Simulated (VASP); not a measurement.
# LiBr (Fm-3m) in VASP: single point with LDA

Aim: the single point of LiBr with LDA.

Program: VASP 6.6.1. These are calculated values, not measurements. Logs are shortened: lines on timing, memory, paths and dates and some standing lists are left out, and cuts for length are marked.

## 1. The crystal as given

The structure is cubic, space group Fm-3m (No. 225). Conventional cell: a = 5.310 Å, b = 5.310 Å, c = 5.310 Å, α = 90.00°, β = 90.00°, γ = 90.00°. Li (site symmetry m-3m) is surrounded by 6 Br at 2.66 Å. Br (site symmetry m-3m) has 6 Li at 2.66 Å as nearest neighbours.

The cell comes from a database or a generator and needn't be the stable form of this composition.

## 2. Single point, LDA

Input file INCAR:

```
PREC = Accurate ; ENCUT = 520
EDIFF = 1E-7 ; ISMEAR = -1
SIGMA = 0.01 ; LREAL = False
LASPH = True ; NELM = 100
ALGO = Normal ; ISIF = 2
LWAVE = False ; LCHARG = False
GGA = CA ; NBANDS = 12
```

Input file KPOINTS:

```
Automatic mesh
0
Gamma
  9 9 9
```

Input file POSCAR:

```
LiBr
1.0
    0.0000000000      2.6551369660      2.6551369660
    2.6551369660      0.0000000000      2.6551369660
    2.6551369660      2.6551369660      0.0000000000
Li Br
1 1
Direct
    0.0000000000      0.0000000000      0.0000000000
    0.5000000007      0.5000000007      0.5000000007
```

Potentials or basis: VASP PAW LDA potentials, release 64 (Li_sv, Br).

Launch:

```console
$ cat potpaw_LDA.64/Li_sv/POTCAR potpaw_LDA.64/Br/POTCAR > POTCAR
$ mpirun -np 1 vasp_std > vasp.out
```

OUTCAR:

```text
PREC = Accurate
   ENCUT = 520
   EDIFF = 1E-7
   ISMEAR = -1
   LREAL = False
   LASPH = True
   NELM = 100
   ISIF = 2
   GGA = CA

 ion  position               nearest neighbor table
   1  0.000  0.000  0.000-   2 2.66   2 2.66   2 2.66   2 2.66   2 2.66   2 2.66
   2  0.500  0.500  0.500-   1 2.66   1 2.66   1 2.66   1 2.66   1 2.66   1 2.66

  LATTYP: Found a face centered cubic cell.
 ALAT       =     5.3102739320

  Lattice vectors:

 A1 = (   0.0000000000,   2.6551369660,   2.6551369660)
 A2 = (   2.6551369660,   0.0000000000,   2.6551369660)
 A3 = (   2.6551369660,   2.6551369660,   0.0000000000)

Analysis of symmetry for initial positions (statically):
=====================================================================
 Subroutine PRICEL returns:
 Original cell was already a primitive cell.

 Routine SETGRP: Setting up the symmetry group for a
 face centered cubic supercell.

 Subroutine GETGRP returns: Found 48 space group operations
 (whereof 48 operations were pure point group operations)
 out of a pool of 48 trial point group operations.

The static configuration has the point symmetry O_h .

Analysis of symmetry for dynamics (positions and initial velocities):
=====================================================================
 Subroutine PRICEL returns:
 Original cell was already a primitive cell.

 Routine SETGRP: Setting up the symmetry group for a
 face centered cubic supercell.

 Subroutine GETGRP returns: Found 48 space group operations
 (whereof 48 operations were pure point group operations)
 out of a pool of 48 trial point group operations.

The dynamic configuration has the point symmetry O_h .

 Subroutine INISYM returns: Found 48 space group operations
 (whereof 48 operations are pure point group operations),
 and found     1 'primitive' translations

----------------------------------------------------------------------------------------

                                     Primitive cell

  volume of cell :      37.4361

  direct lattice vectors                    reciprocal lattice vectors
     0.000000000  2.655136966  2.655136966    -0.188314202  0.188314202  0.188314202
     2.655136966  0.000000000  2.655136966     0.188314202 -0.188314202  0.188314202
     2.655136966  2.655136966  0.000000000     0.188314202  0.188314202 -0.188314202

  length of vectors
     3.754930707  3.754930707  3.754930707     0.326169766  0.326169766  0.326169766

  position of ions in fractional coordinates (direct lattice)
     0.000000000  0.000000000  0.000000000
     0.500000001  0.500000001  0.500000001

  ion indices of the primitive-cell ions
   primitive index   ion index
                 1           1
                 2           2

----------------------------------------------------------------------------------------

 KPOINTS: Automatic mesh

Automatic generation of k-mesh.
 Grid dimensions read from file:
 generate k-points for:    9    9    9

 Generating k-lattice:

  Cartesian coordinates                     Fractional coordinates (reciprocal lattice)
    -0.020923800  0.020923800  0.020923800     0.111111111  0.000000000  0.000000000
     0.020923800 -0.020923800  0.020923800     0.000000000  0.111111111  0.000000000
     0.020923800  0.020923800 -0.020923800     0.000000000  0.000000000  0.111111111

  Length of vectors
     0.036241085  0.036241085  0.036241085

  Shift w.r.t. Gamma in fractional coordinates (k-lattice)
     0.000000000  0.000000000  0.000000000

 Subroutine IBZKPT returns following result:
 ===========================================

 Found     35 irreducible k-points:

 Following reciprocal coordinates:
            Coordinates               Weight
  0.000000  0.000000  0.000000      1.000000
  0.111111  0.000000  0.000000      8.000000
  0.222222  0.000000  0.000000      8.000000
  0.333333  0.000000  0.000000      8.000000
  0.444444  0.000000  0.000000      8.000000
  0.111111  0.111111  0.000000      6.000000
[... 16 lines left out ...]
 -0.333333  0.333333  0.000000     12.000000
  0.444444  0.444444  0.000000      6.000000
 [... further k-points ...]
   k-points           NKPTS =     35   k-points in BZ     NKDIM =     35   number of bands    NBANDS=     12
   number of dos      NEDOS =    301   number of ions     NIONS =      2
   total plane-waves  NPLWV =  21952
   dimension x,y,z NGX =    28 NGY =   28 NGZ =   28
   dimension x,y,z NGXF=    56 NGYF=   56 NGZF=   56
   ions per type =               1   1
   NGX,Y,Z   is equivalent  to a cutoff of  12.40, 12.40, 12.40 a.u.
   NGXF,Y,Z  is equivalent  to a cutoff of  24.79, 24.79, 24.79 a.u.
 SYSTEM =  unknown system
   PREC   = accura    normal or accurate (medium, high low for compatibility)
   ISTART =      0    job   : 0-new  1-cont  2-samecut
   ICHARG =      2    charge: 1-file 2-atom 10-const
   ISPIN  =      1    spin polarized calculation?
   LNONCOLLINEAR =      F non collinear calculations
   LSORBIT =      F    spin-orbit coupling
   LASPH  =      T    aspherical Exc in radial PAW
   ENCUT  =  520.0 eV  38.22 Ry    6.18 a.u.   6.98  6.98  6.98*2*pi/ulx,y,z
   NELM   =    100;   NELMIN=  2; NELMDL= -5     # of ELM steps
   EDIFF  = 0.1E-06   stopping-criterion for ELM
   LREAL  =      F    real-space projection
   EDIFFG = 0.1E-05   stopping-criterion for IOM
   NSW    =      0    number of steps for IOM
   IBRION =     -1    ionic relax: 0-MD 1-quasi-New 2-CG
   NFREE  =      0    steps in history (QN), initial steepest desc. (CG)
   ISIF   =      2    stress and relaxation
   ISYM   =      2    0-nonsym 1-usesym 2-fastsym
   POTIM  = 0.5000    time-step for ionic-motion
   TEBEG  =    0.0;   TEEND  =   0.0 temperature during run
   PSTRESS=    0.0 pullay stress
   NELECT =      10.0000    total number of electrons
   NUPDOWN=      -1.0000    fix difference up-down
   EMIN   =  10.00;   EMAX   =-10.00  energy-range for DOS
   EFERMI =   0.00;   METHOD = LEGACY
   ISMEAR =    -1;   SIGMA  =   0.01  broadening in eV -4-tet -1-fermi 0-gaus
   EFERMI_NEDOS =   21; number of points for ismear=-14 and -15
   IALGO  =     38    algorithm
   IMIX   =      4    mixing-type and parameters
     AMIX     =   0.40;   BMIX     =  1.00
     AMIX_MAG =   1.60;   BMIX_MAG =  1.00
  volume/ion in A,a.u.               =      18.72       126.32
  Fermi-wavevector in a.u.,A,eV,Ry     =   1.054333  1.992401 15.124489  1.111619
  Thomas-Fermi vector in A             =   2.189489
   LORBIT       =      0    0 simple, 1 ext, 2 COOP (PROOUT), +10 PAW based schemes
   GGA     = CA    functional components
   LHFCALC =     F    Hartree Fock is set to
   AEXX    =    0.0000 exact exchange contribution
   IVDW    =     0    specifies the selected vdW correction
   LEPSILON=     F    determine dielectric tensor
   LRPA    =     F    only Hartree local field effects (RPA)
 non-spin polarized calculation
  energy-cutoff  :      520.00
  volume of cell :       37.44
 maximum number of plane-waves:      1022
   NGX = 13   NGY = 13   NGZ = 13

 number of electron      10.0000000 magnetization

 number of electron       9.9999995 magnetization

 Free energy of the ion-electron system (eV)
  ---------------------------------------------------
  ext. energy  EPLUGINS =         0.00000000
  ---------------------------------------------------
  free energy    TOTEN  =        -7.37455353 eV

  energy without entropy =       -7.37455353  energy(sigma->0) =       -7.37455353

 E-fermi :   1.4775     XC(G=0):  -9.2270

 val. band max:        1.1031009642   @ k =  -0.1111   0.1111   0.0000
 cond. band min:       6.2717103155   @ k =   0.0000   0.0000   0.0000
 fundamental gap:      5.1686093513
 Fermi energy:         1.4775495713

 k-point     1 :       0.0000    0.0000    0.0000
  band No.  band energies     occupation
      1     -42.1245      2.00000
      2     -12.7539      2.00000
      3       1.0971      2.00000
      4       1.0971      2.00000
      5       1.0971      2.00000
      6       6.2717      0.00000
      7      11.5306      0.00000
      8      11.5306      0.00000
      9      11.5306      0.00000
     10      13.4802      0.00000
     11      13.4802      0.00000
     12      13.4802      0.00000

 k-point     2 :       0.1111    0.0000    0.0000
  band No.  band energies     occupation
      1     -42.1243      2.00000
      2     -12.6895      2.00000
      3       0.5287      2.00000
      4       1.0556      2.00000
      5       1.0556      2.00000
      6       6.7267      0.00000
      7      10.8814      0.00000
      8      11.4680      0.00000
      9      11.4680      0.00000
     10      12.5588      0.00000
     11      12.5588      0.00000
     12      13.8166      0.00000

 k-point     3 :       0.2222    0.0000    0.0000
  band No.  band energies     occupation
      1     -42.1237      2.00000
      2     -12.5183      2.00000
      3      -0.6020      2.00000
      4       0.9566      2.00000
      5       0.9566      2.00000
      6       7.1275      0.00000
      7      10.4434      0.00000
      8      10.4434      0.00000
      9      10.8656      0.00000
     10      13.2234      0.00000
     11      13.2234      0.00000
     12      14.1988      0.00000
[... 286 lines left out ...]
 k-point    23 :      -0.3333    0.3333    0.0000
  band No.  band energies     occupation
      1     -42.1219      2.00000
      2     -11.9483      2.00000
      3      -1.5870      2.00000
      4      -1.4238      2.00000
      5       0.2691      2.00000
      6       7.6983      0.00000
      7      10.7006      0.00000
      8      10.8082      0.00000
      9      11.4291      0.00000
     10      13.7595      0.00000
     11      15.8129      0.00000
     12      17.4956      0.00000

 k-point    24 :       0.4444    0.4444    0.0000
  band No.  band energies     occupation
      1     -42.1218      2.00000
      2     -11.9055      2.00000
      3      -2.2851      2.00000
      4      -0.2601      2.00000
      5      -0.2601      2.00000
      6       7.3971      0.00000
      7       7.8767      0.00000
      8      13.0063      0.00000
      9      13.7995      0.00000
     10      13.7995      0.00000
     11      17.2094      0.00000
     12      19.3337      0.00000

 [... further k-points ...]
[... 5 lines left out ...]
  --------------------------------------------------------------------------------------
  -------------------------------------------------------------------------------------
  Total        0.0025142      0.0025142      0.0025142      0.0000000      0.0000000      0.0000000
  in kB        0.1076010      0.1076010      0.1076010      0.0000000      0.0000000      0.0000000
  external PRESSURE =       0.1076010 kB  Pullay stress =       0.0000000 kB

 VOLUME and BASIS-vectors are now :
 -----------------------------------------------------------------------------
  energy-cutoff  :      520.00
  volume of cell :       37.44
      direct lattice vectors                 reciprocal lattice vectors
     0.000000000  2.655136966  2.655136966    -0.188314202  0.188314202  0.188314202
     2.655136966  0.000000000  2.655136966     0.188314202 -0.188314202  0.188314202
     2.655136966  2.655136966  0.000000000     0.188314202  0.188314202 -0.188314202

 POSITION                                       TOTAL-FORCE (eV/Angst)
 -----------------------------------------------------------------------------------
      0.00000      0.00000      0.00000        -0.000000      0.000000     -0.000000
      2.65514      2.65514      2.65514         0.000000     -0.000000      0.000000
 -----------------------------------------------------------------------------------
    total drift:                               -0.000002     -0.000002     -0.000002

  FREE ENERGIE OF THE ION-ELECTRON SYSTEM (eV)
  ---------------------------------------------------
  free  energy   TOTEN  =        -7.3745535287 eV

  energy  without entropy=       -7.3745535287  energy(sigma->0) =       -7.37455353
```

Run time: 16 s. Hardware: 1 thread of Intel Xeon Platinum 8259CL at 2.50GHz (Skylake/Cascade Lake), shared host; peak memory 0.14 GiB.

What came out:

```
Free energy            : -7.3746 eV
Band gap on the k mesh : 5.17 eV, indirect (least direct gap 5.17 eV)
```

Caveat: the cutoff is under 1.25 times the usual one of these potentials, so pressure, stress and relaxed cells hold a basis-set (Pulay) error; an odd mesh through Γ misses points on the zone boundary, where band edges often lie.
